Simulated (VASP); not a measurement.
# CeO2 (Fm-3m) in VASP: notebook

The runs below take CeO2 through single point, with PBE, HSE06.

Everything below comes from runs of VASP 6.6.1. Logs are shortened: lines on timing, memory, paths and dates and some standing lists are left out, and cuts for length are marked.

### Step 1. The cell of the first run

The structure is cubic, space group Fm-3m (No. 225). The conventional cell has a = 5.464 Å, b = 5.464 Å, c = 5.464 Å, α = 90.00°, β = 90.00°, γ = 90.00°. Within 3.1 Å of Ce (site symmetry m-3m) lie 8 O at 2.37 Å. O (site symmetry -43m) has 4 Ce at 2.37 Å and 6 O at 2.73 Å within 3.1 Å.

### Step 2. Single point, PBE

File INCAR:

```
SYSTEM = CeO2
PREC = Accurate ; ENCUT = 520
EDIFF = 1E-7 ; ISMEAR = 0
SIGMA = 0.01 ; LREAL = .False.
LASPH = .True. ; NELM = 60
ALGO = Normal ; ISIF = 2
LWAVE = .False. ; LCHARG = .False.
GGA = PE ; NBANDS = 19
```

File KPOINTS:

```
regular mesh
0
Gamma
  6 6 6
  0 0 0
```

File POSCAR:

```
CeO2
1.0
    0.0000000000      2.7322439323      2.7322439323
    2.7322439323      0.0000000000      2.7322439323
    2.7322439323      2.7322439323      0.0000000000
Ce O
1 2
Direct
    0.0000000000      0.0000000000      0.0000000000
    0.2500000000      0.2500000000      0.2500000000
    0.7500000000      0.7500000000      0.7500000000
```

Potentials or basis: VASP PAW PBE potentials, release 64 (Ce, O).

On the command line:

```sh
cat potpaw_PBE.64/Ce/POTCAR potpaw_PBE.64/O/POTCAR > POTCAR
mpirun -np 1 vasp_std > vasp.out
```

OUTCAR:

```text
SYSTEM = CeO2
   PREC = Accurate
   ENCUT = 520
   EDIFF = 1E-7
   ISMEAR = 0
   LREAL = .False.
   LASPH = .True.
   NELM = 60
   ISIF = 2
   GGA = PE

 ion  position               nearest neighbor table
   1  0.000  0.000  0.000-   2 2.37   3 2.37   3 2.37   3 2.37   3 2.37   2 2.37   2 2.37   2 2.37

   2  0.250  0.250  0.250-   1 2.37   1 2.37   1 2.37   1 2.37
   3  0.750  0.750  0.750-   1 2.37   1 2.37   1 2.37   1 2.37

  LATTYP: Found a face centered cubic cell.
 ALAT       =     5.4644878646

  Lattice vectors:

 A1 = (   0.0000000000,   2.7322439323,   2.7322439323)
 A2 = (   2.7322439323,   0.0000000000,   2.7322439323)
 A3 = (   2.7322439323,   2.7322439323,   0.0000000000)

Analysis of symmetry for initial positions (statically):
=====================================================================
 Subroutine PRICEL returns:
 Original cell was already a primitive cell.

 Routine SETGRP: Setting up the symmetry group for a
 face centered cubic supercell.

 Subroutine GETGRP returns: Found 48 space group operations
 (whereof 48 operations were pure point group operations)
 out of a pool of 48 trial point group operations.

The static configuration has the point symmetry O_h .

Analysis of symmetry for dynamics (positions and initial velocities):
=====================================================================
 Subroutine PRICEL returns:
 Original cell was already a primitive cell.

 Routine SETGRP: Setting up the symmetry group for a
 face centered cubic supercell.

 Subroutine GETGRP returns: Found 48 space group operations
 (whereof 48 operations were pure point group operations)
 out of a pool of 48 trial point group operations.

The dynamic configuration has the point symmetry O_h .

 Subroutine INISYM returns: Found 48 space group operations
 (whereof 48 operations are pure point group operations),
 and found     1 'primitive' translations

----------------------------------------------------------------------------------------

                                     Primitive cell

  volume of cell :      40.7933

  direct lattice vectors                    reciprocal lattice vectors
     0.000000000  2.732243932  2.732243932    -0.182999766  0.182999766  0.182999766
     2.732243932  0.000000000  2.732243932     0.182999766 -0.182999766  0.182999766
     2.732243932  2.732243932  0.000000000     0.182999766  0.182999766 -0.182999766

  length of vectors
     3.863976425  3.863976425  3.863976425     0.316964892  0.316964892  0.316964892

  position of ions in fractional coordinates (direct lattice)
     0.000000000  0.000000000  0.000000000
     0.250000000  0.250000000  0.250000000
     0.750000000  0.750000000  0.750000000

  ion indices of the primitive-cell ions
   primitive index   ion index
                 1           1
                 2           2
                 3           3

----------------------------------------------------------------------------------------

 KPOINTS: regular mesh

Automatic generation of k-mesh.
 Grid dimensions read from file:
 generate k-points for:    6    6    6

 Generating k-lattice:

  Cartesian coordinates                     Fractional coordinates (reciprocal lattice)
    -0.030499961  0.030499961  0.030499961     0.166666667  0.000000000  0.000000000
     0.030499961 -0.030499961  0.030499961     0.000000000  0.166666667  0.000000000
     0.030499961  0.030499961 -0.030499961     0.000000000  0.000000000  0.166666667

  Length of vectors
     0.052827482  0.052827482  0.052827482

  Shift w.r.t. Gamma in fractional coordinates (k-lattice)
     0.000000000  0.000000000  0.000000000

 Subroutine IBZKPT returns following result:
 ===========================================

 Found     16 irreducible k-points:

 Following reciprocal coordinates:
            Coordinates               Weight
  0.000000  0.000000  0.000000      1.000000
  0.166667  0.000000  0.000000      8.000000
  0.333333  0.000000  0.000000      8.000000
  0.500000  0.000000  0.000000      4.000000
  0.166667  0.166667  0.000000      6.000000
  0.333333  0.166667  0.000000     24.000000
[... 8 lines left out ...]
 -0.333333  0.333333  0.166667     24.000000
 -0.333333  0.500000  0.166667     12.000000
   k-points           NKPTS =     16   k-points in BZ     NKDIM =     16   number of bands    NBANDS=     19
   number of dos      NEDOS =    301   number of ions     NIONS =      3
   total plane-waves  NPLWV =  27000
   dimension x,y,z NGX =    30 NGY =   30 NGZ =   30
   dimension x,y,z NGXF=    60 NGYF=   60 NGZF=   60
   ions per type =               1   2
   NGX,Y,Z   is equivalent  to a cutoff of  12.91, 12.91, 12.91 a.u.
   NGXF,Y,Z  is equivalent  to a cutoff of  25.81, 25.81, 25.81 a.u.
 SYSTEM =  CeO2
   PREC   = accura    normal or accurate (medium, high low for compatibility)
   ISTART =      0    job   : 0-new  1-cont  2-samecut
   ICHARG =      2    charge: 1-file 2-atom 10-const
   ISPIN  =      1    spin polarized calculation?
   LNONCOLLINEAR =      F non collinear calculations
   LSORBIT =      F    spin-orbit coupling
   LASPH  =      T    aspherical Exc in radial PAW
   ENCUT  =  520.0 eV  38.22 Ry    6.18 a.u.   7.18  7.18  7.18*2*pi/ulx,y,z
   NELM   =     60;   NELMIN=  2; NELMDL= -5     # of ELM steps
   EDIFF  = 0.1E-06   stopping-criterion for ELM
   LREAL  =      F    real-space projection
   EDIFFG = 0.1E-05   stopping-criterion for IOM
   NSW    =      0    number of steps for IOM
   IBRION =     -1    ionic relax: 0-MD 1-quasi-New 2-CG
   NFREE  =      0    steps in history (QN), initial steepest desc. (CG)
   ISIF   =      2    stress and relaxation
   ISYM   =      2    0-nonsym 1-usesym 2-fastsym
   POTIM  = 0.5000    time-step for ionic-motion
   TEBEG  =    0.0;   TEEND  =   0.0 temperature during run
   PSTRESS=    0.0 pullay stress
   NELECT =      24.0000    total number of electrons
   NUPDOWN=      -1.0000    fix difference up-down
   EMIN   =  10.00;   EMAX   =-10.00  energy-range for DOS
   EFERMI =   0.00;   METHOD = LEGACY
   ISMEAR =     0;   SIGMA  =   0.01  broadening in eV -4-tet -1-fermi 0-gaus
   EFERMI_NEDOS =   21; number of points for ismear=-14 and -15
   IALGO  =     38    algorithm
   IMIX   =      4    mixing-type and parameters
     AMIX     =   0.40;   BMIX     =  1.00
[... 54 lines left out ...]
      5      -9.6686      2.00000
      6      -8.7839      2.00000
[... 11 lines left out ...]
     18       7.7120      0.00000
     19       7.7120      0.00000

 k-point     3 :       0.3333    0.0000    0.0000
  band No.  band energies     occupation
      1     -27.2973      2.00000
      2     -12.8925      2.00000
      3     -10.8776      2.00000
      4      -9.7778      2.00000
      5      -9.7778      2.00000
      6      -7.7055      2.00000
[... 11 lines left out ...]
     18       7.6528      0.00000
     19       7.6528      0.00000

 k-point     4 :       0.5000    0.0000    0.0000
  band No.  band energies     occupation
      1     -27.2502      2.00000
      2     -13.2433      2.00000
      3     -11.0531      2.00000
      4      -9.8306      2.00000
      5      -9.8306      2.00000
      6      -7.2551      2.00000
[... 11 lines left out ...]
     18       7.6927      0.00000
     19       7.7649      0.00000

 k-point     5 :       0.1667    0.1667    0.0000
  band No.  band energies     occupation
      1     -27.3742      2.00000
      2     -12.1648      2.00000
      3     -10.4736      2.00000
      4      -9.7564      2.00000
      5      -9.7564      2.00000
      6      -8.5332      2.00000
[... 11 lines left out ...]
     18       7.7146      0.00000
     19       7.7146      0.00000

 k-point     6 :       0.3333    0.1667    0.0000
  band No.  band energies     occupation
      1     -27.2978      2.00000
      2     -12.7950      2.00000
      3     -11.1489      2.00000
      4      -9.8789      2.00000
      5      -9.3947      2.00000
      6      -7.8385      2.00000
[... 11 lines left out ...]
     18       7.6160      0.00000
     19       7.6303      0.00000

 k-point     7 :       0.5000    0.1667    0.0000
  band No.  band energies     occupation
      1     -27.2350      2.00000
      2     -13.1130      2.00000
      3     -11.7819      2.00000
      4      -9.9155      2.00000
      5      -9.0258      2.00000
      6      -7.4753      2.00000
[... 11 lines left out ...]
     18       7.5869      0.00000
     19       7.8143      0.00000

 k-point     8 :      -0.3333    0.1667    0.0000
  band No.  band energies     occupation
      1     -27.2509      2.00000
      2     -12.9712      2.00000
      3     -11.8223      2.00000
      4      -9.8330      2.00000
      5      -8.9201      2.00000
      6      -7.7065      2.00000
[... 11 lines left out ...]
     18       7.5215      0.00000
     19       7.7605      0.00000

 k-point     9 :      -0.1667    0.1667    0.0000
  band No.  band energies     occupation
      1     -27.3286      2.00000
      2     -12.5136      2.00000
      3     -11.1806      2.00000
      4      -9.7088      2.00000
      5      -9.2094      2.00000
      6      -8.2998      2.00000
[... 11 lines left out ...]
     18       7.5294      0.00000
     19       7.6352      0.00000

 k-point    10 :       0.3333    0.3333    0.0000
  band No.  band energies     occupation
      1     -27.2514      2.00000
      2     -13.1822      2.00000
      3     -10.8285      2.00000
      4     -10.0278      2.00000
      5     -10.0278      2.00000
      6      -7.1904      2.00000
[... 11 lines left out ...]
     18       7.5090      0.00000
     19       7.7526      0.00000

 k-point    11 :       0.5000    0.3333    0.0000
  band No.  band energies     occupation
      1     -27.2043      2.00000
      2     -13.3167      2.00000
      3     -11.7118      2.00000
      4     -10.0780      2.00000
      5      -9.3001      2.00000
      6      -7.0371      2.00000
[... 11 lines left out ...]
     18       7.4905      0.00000
     19       7.9802      0.00000

 k-point    12 :      -0.3333    0.3333    0.0000
  band No.  band energies     occupation
      1     -27.2041      2.00000
      2     -12.8712      2.00000
      3     -12.5535      2.00000
      4      -9.9839      2.00000
      5      -8.4053      2.00000
      6      -7.6462      2.00000
[... 11 lines left out ...]
     18       7.4399      0.00000
     19       7.9668      0.00000

 k-point    13 :       0.5000    0.5000    0.0000
  band No.  band energies     occupation
      1     -27.1887      2.00000
      2     -13.5635      2.00000
      3     -10.9916      2.00000
      4     -10.1558      2.00000
      5     -10.1558      2.00000
      6      -6.6137      2.00000
[... 11 lines left out ...]
     18       7.5088      0.00000
     19       8.1217      0.00000

 k-point    14 :       0.5000    0.3333    0.1667
  band No.  band energies     occupation
      1     -27.2356      2.00000
      2     -13.0131      2.00000
      3     -11.9187      2.00000
      4      -9.9844      2.00000
      5      -8.8148      2.00000
      6      -7.6006      2.00000
[... 11 lines left out ...]
     18       7.4091      0.00000
     19       7.8128      0.00000

 k-point    15 :      -0.3333    0.3333    0.1667
  band No.  band energies     occupation
      1     -27.2039      2.00000
      2     -12.9116      2.00000
      3     -12.4937      2.00000
      4     -10.0602      2.00000
      5      -8.2336      2.00000
      6      -7.7613      2.00000
[... 11 lines left out ...]
     18       7.3959      0.00000
     19       7.9622      0.00000

 k-point    16 :      -0.3333    0.5000    0.1667
  band No.  band energies     occupation
      1     -27.1884      2.00000
      2     -13.2083      2.00000
      3     -12.1942      2.00000
      4     -10.1737      2.00000
      5      -8.7187      2.00000
      6      -7.2192      2.00000
[... 11 lines left out ...]
     18       7.4196      0.00000
     19       8.0804      0.00000

------------------------ aborting loop because EDIFF is reached ----------------------------------------

  FORCE on cell =-STRESS in cart. coord.  units (eV):
  Direction    XX          YY          ZZ          XY          YZ          ZX
  --------------------------------------------------------------------------------------
  -------------------------------------------------------------------------------------
  Total       -0.0188477     -0.0188477     -0.0188477      0.0000000      0.0000000      0.0000000
  in kB       -0.7402548     -0.7402548     -0.7402548      0.0000000      0.0000000      0.0000000
  external PRESSURE =      -0.7402548 kB  Pullay stress =       0.0000000 kB

 VOLUME and BASIS-vectors are now :
 -----------------------------------------------------------------------------
  energy-cutoff  :      520.00
  volume of cell :       40.79
      direct lattice vectors                 reciprocal lattice vectors
     0.000000000  2.732243932  2.732243932    -0.182999766  0.182999766  0.182999766
     2.732243932  0.000000000  2.732243932     0.182999766 -0.182999766  0.182999766
     2.732243932  2.732243932  0.000000000     0.182999766  0.182999766 -0.182999766

 POSITION                                       TOTAL-FORCE (eV/Angst)
 -----------------------------------------------------------------------------------
      0.00000      0.00000      0.00000         0.000000      0.000000      0.000000
      1.36612      1.36612      1.36612         0.000000      0.000000      0.000000
      4.09837      4.09837      4.09837        -0.000000     -0.000000     -0.000000
 -----------------------------------------------------------------------------------
    total drift:                                0.000000     -0.000000      0.000000

  FREE ENERGIE OF THE ION-ELECTRON SYSTEM (eV)
  ---------------------------------------------------
  free  energy   TOTEN  =       -26.2301217714 eV

  energy  without entropy=      -26.2301217714  energy(sigma->0) =      -26.23012177
```

It took 42 s on 1 thread of Intel Xeon Platinum 8488C (Sapphire Rapids), shared host; peak memory 0.18 GiB.

What came out:

| Item | Value |
| --- | --- |
| Free energy | -26.2301 eV |
| Pressure | -0.1 GPa |
| Band gap on the k mesh | 1.97 eV (least direct gap 2.04 eV) |

Caveat: spin-orbit coupling is left out, which moves the levels of the heavy elements. Spin polarisation is off, so any magnetic state and its effect on volume and gap are missing.

### Step 3. Single point, HSE06

POSCAR is that of step 2.

File INCAR.step1:

```
SYSTEM = CeO2
PREC = Accurate
ENCUT = 520
EDIFF = 1E-5
ISMEAR = 0
SIGMA = 0.01
LREAL = .FALSE.
LASPH = .TRUE.
NELM = 80
ALGO = Normal
ISIF = 2
LWAVE = .TRUE.
NBANDS = 19
GGA = PE
```

File INCAR.step2:

```
SYSTEM = CeO2
PREC = Accurate
ENCUT = 520
EDIFF = 1E-6
ISMEAR = 0
SIGMA = 0.01
LREAL = .FALSE.
LASPH = .TRUE.
NELM = 80
ALGO = Normal
ISIF = 2
LWAVE = .FALSE.
LCHARG = .TRUE.
GGA = PE
LHFCALC = .TRUE.
HFSCREEN = 0.2079
PRECFOCK = Normal
LELF = .TRUE.
LVHAR = .TRUE.
NBANDS = 19
ISTART = 1
```

File KPOINTS:

```
regular mesh
0
G
  4 4 4
  0 0 0
```

Potentials or basis: VASP PAW PBE potentials, release 64 (Ce, O).

On the command line:

```sh
cat potpaw_PBE.64/Ce/POTCAR potpaw_PBE.64/O/POTCAR > POTCAR
cp INCAR.step1 INCAR
mpirun -np 1 vasp_std > vasp.out
cp INCAR.step2 INCAR
mpirun -np 1 vasp_std > vasp.out
```

It took 15 min on 1 thread of Intel Xeon Platinum 8488C (Sapphire Rapids), shared host; peak memory 0.28 GiB.

It converged, with:

```yaml
Free_energy: -32.1516 eV
Pressure: -7.4 GPa
Band_gap_on_the_k_mesh: 3.42 eV (least direct gap 3.59 eV)
```

Levels at points of the mesh, in eV from the valence-band top:
```tsv
k point	band 10	band 11	band 12	band 13	band 14	band 15
(0.00, 0.00, 0.00)	-0.57	-0.57	-0.57	3.85	3.90	3.90
(0.50, 0.00, 0.00)	-1.33	-0.86	-0.86	3.42	3.70	3.70
(0.50, 0.50, 0.00)	-0.84	-0.84	-0.59	3.58	3.62	3.62
```

Caveat: the k points lie up to 0.50 Å⁻¹ apart; the PAW data sets were made with another functional, which shifts forces and pressure a little; spin-orbit coupling is left out, which moves the levels of the heavy elements. Spin polarisation is off, so any magnetic state and its effect on volume and gap are missing.

### Step 4. Single point, HSE06, non-collinear spin, zero start, spin-orbit coupling

This run uses another cell than the first one, of 13.18 Å³/atom.

File POSCAR:

```
CeO2
1.0
    0.0000000000      2.7036500000      2.7036500000
    2.7036500000      0.0000000000      2.7036500000
    2.7036500000      2.7036500000      0.0000000000
Ce O
1 2
Direct
    0.0000000000      0.0000000000      0.0000000000
    0.2500000000      0.2500000000      0.2500000000
    0.7500000000      0.7500000000      0.7500000000
```

File INCAR.step1:

```
ALGO = Normal ; EDIFF = 1E-5
ENCUT = 520 ; GGA = PE
GGA_COMPAT = False ; ISIF = 2
ISMEAR = 0 ; LASPH = True
LCHARG = False ; LMAXMIX = 6
LORBIT = 11 ; LORBMOM = True
LREAL = False ; LSORBIT = True
LWAVE = True ; MAGMOM = 0 0 0 0 0 0 0 0 0
NBANDS = 37 ; NELM = 150
PREC = Accurate ; SIGMA = 0.01
```

File INCAR.step2:

```
ALGO = Normal ; EDIFF = 1E-6
ENCUT = 520 ; GGA = PE
GGA_COMPAT = False ; HFSCREEN = 0.2079
ISIF = 2 ; ISMEAR = 0
ISTART = 1 ; LASPH = True
LCHARG = False ; LHFCALC = True
LMAXMIX = 6 ; LORBIT = 11
LORBMOM = True ; LREAL = False
LSORBIT = True ; LWAVE = False
MAGMOM = 0 0 0 0 0 0 0 0 0 ; NBANDS = 37
NELM = 150 ; PREC = Accurate
PRECFOCK = Normal ; SIGMA = 0.01
```

File KPOINTS:

```
k-points
0
Gamma
  4 4 4
```

On the command line:

```sh
cat potpaw_PBE.64/Ce/POTCAR potpaw_PBE.64/O/POTCAR > POTCAR
cp INCAR.step1 INCAR
mpirun -np 1 vasp_ncl > vasp.out
cp INCAR.step2 INCAR
mpirun -np 1 vasp_ncl > vasp.out
```

It took 81 min on 1 thread of Intel Xeon Platinum 8488C (Sapphire Rapids), shared host; peak memory 0.39 GiB.

Results (log left out):

```yaml
Free_energy: -32.5109 eV
Pressure: -1.5 GPa
Net_moment: 0.00 μB per cell
Valence_electrons_inside_the_program's_atomic_spheres: Ce 9.54; O 5.07
```

Moments on the atoms (μB; x, y, z):
```
Ce  0.00 0.00 0.00
O   0.00 0.00 0.00
O   0.00 0.00 0.00
```

Caveat: the k points lie up to 0.50 Å⁻¹ apart; the magnetic or orbital state may not be the lowest; the PAW data sets were made with another functional, which shifts forces and pressure a little. The state reached can hang on the start; a lower one may exist.

### Step 5. The runs side by side

| level | spin | cell | k mesh | grid for exact exchange (PRECFOCK) | share of exact exchange | screening parameter | gap on the mesh (eV) | pressure (GPa) |
| --- | --- | --- | --- | --- | --- | --- | --- | --- |
| PBE | off | a = 3.864 Å, angles 60.0°, 3 atoms | 6 × 6 × 6 | - | - | - | 1.97 | -0.1 |
| HSE06 | off | a = 3.864 Å, angles 60.0°, 3 atoms | 4 × 4 × 4 | Normal | 0.25 | 0.2079 1/Å | 3.42 | -7.4 |
| HSE06 | non-collinear, zero start, SOC | a = 3.824 Å, angles 60.0°, 3 atoms | 4 × 4 × 4 | Normal | 0.25 | 0.2079 1/Å | - | -1.5 |

Alike in all rows: task single point; potentials or basis VASP PAW PBE potentials, release 64 (Ce, O); cutoff (eV) 520; smearing gaussian 0.01 eV.

Caveats: some runs use coarse meshes; spin-orbit coupling is left out, which moves the levels of the heavy elements (at least some runs); the PAW data sets were made with another functional, which shifts forces and pressure a little (at least some runs); the magnetic or orbital state may not be the lowest (at least some runs).

Absolute energies hang on the potentials; compare differences alone.
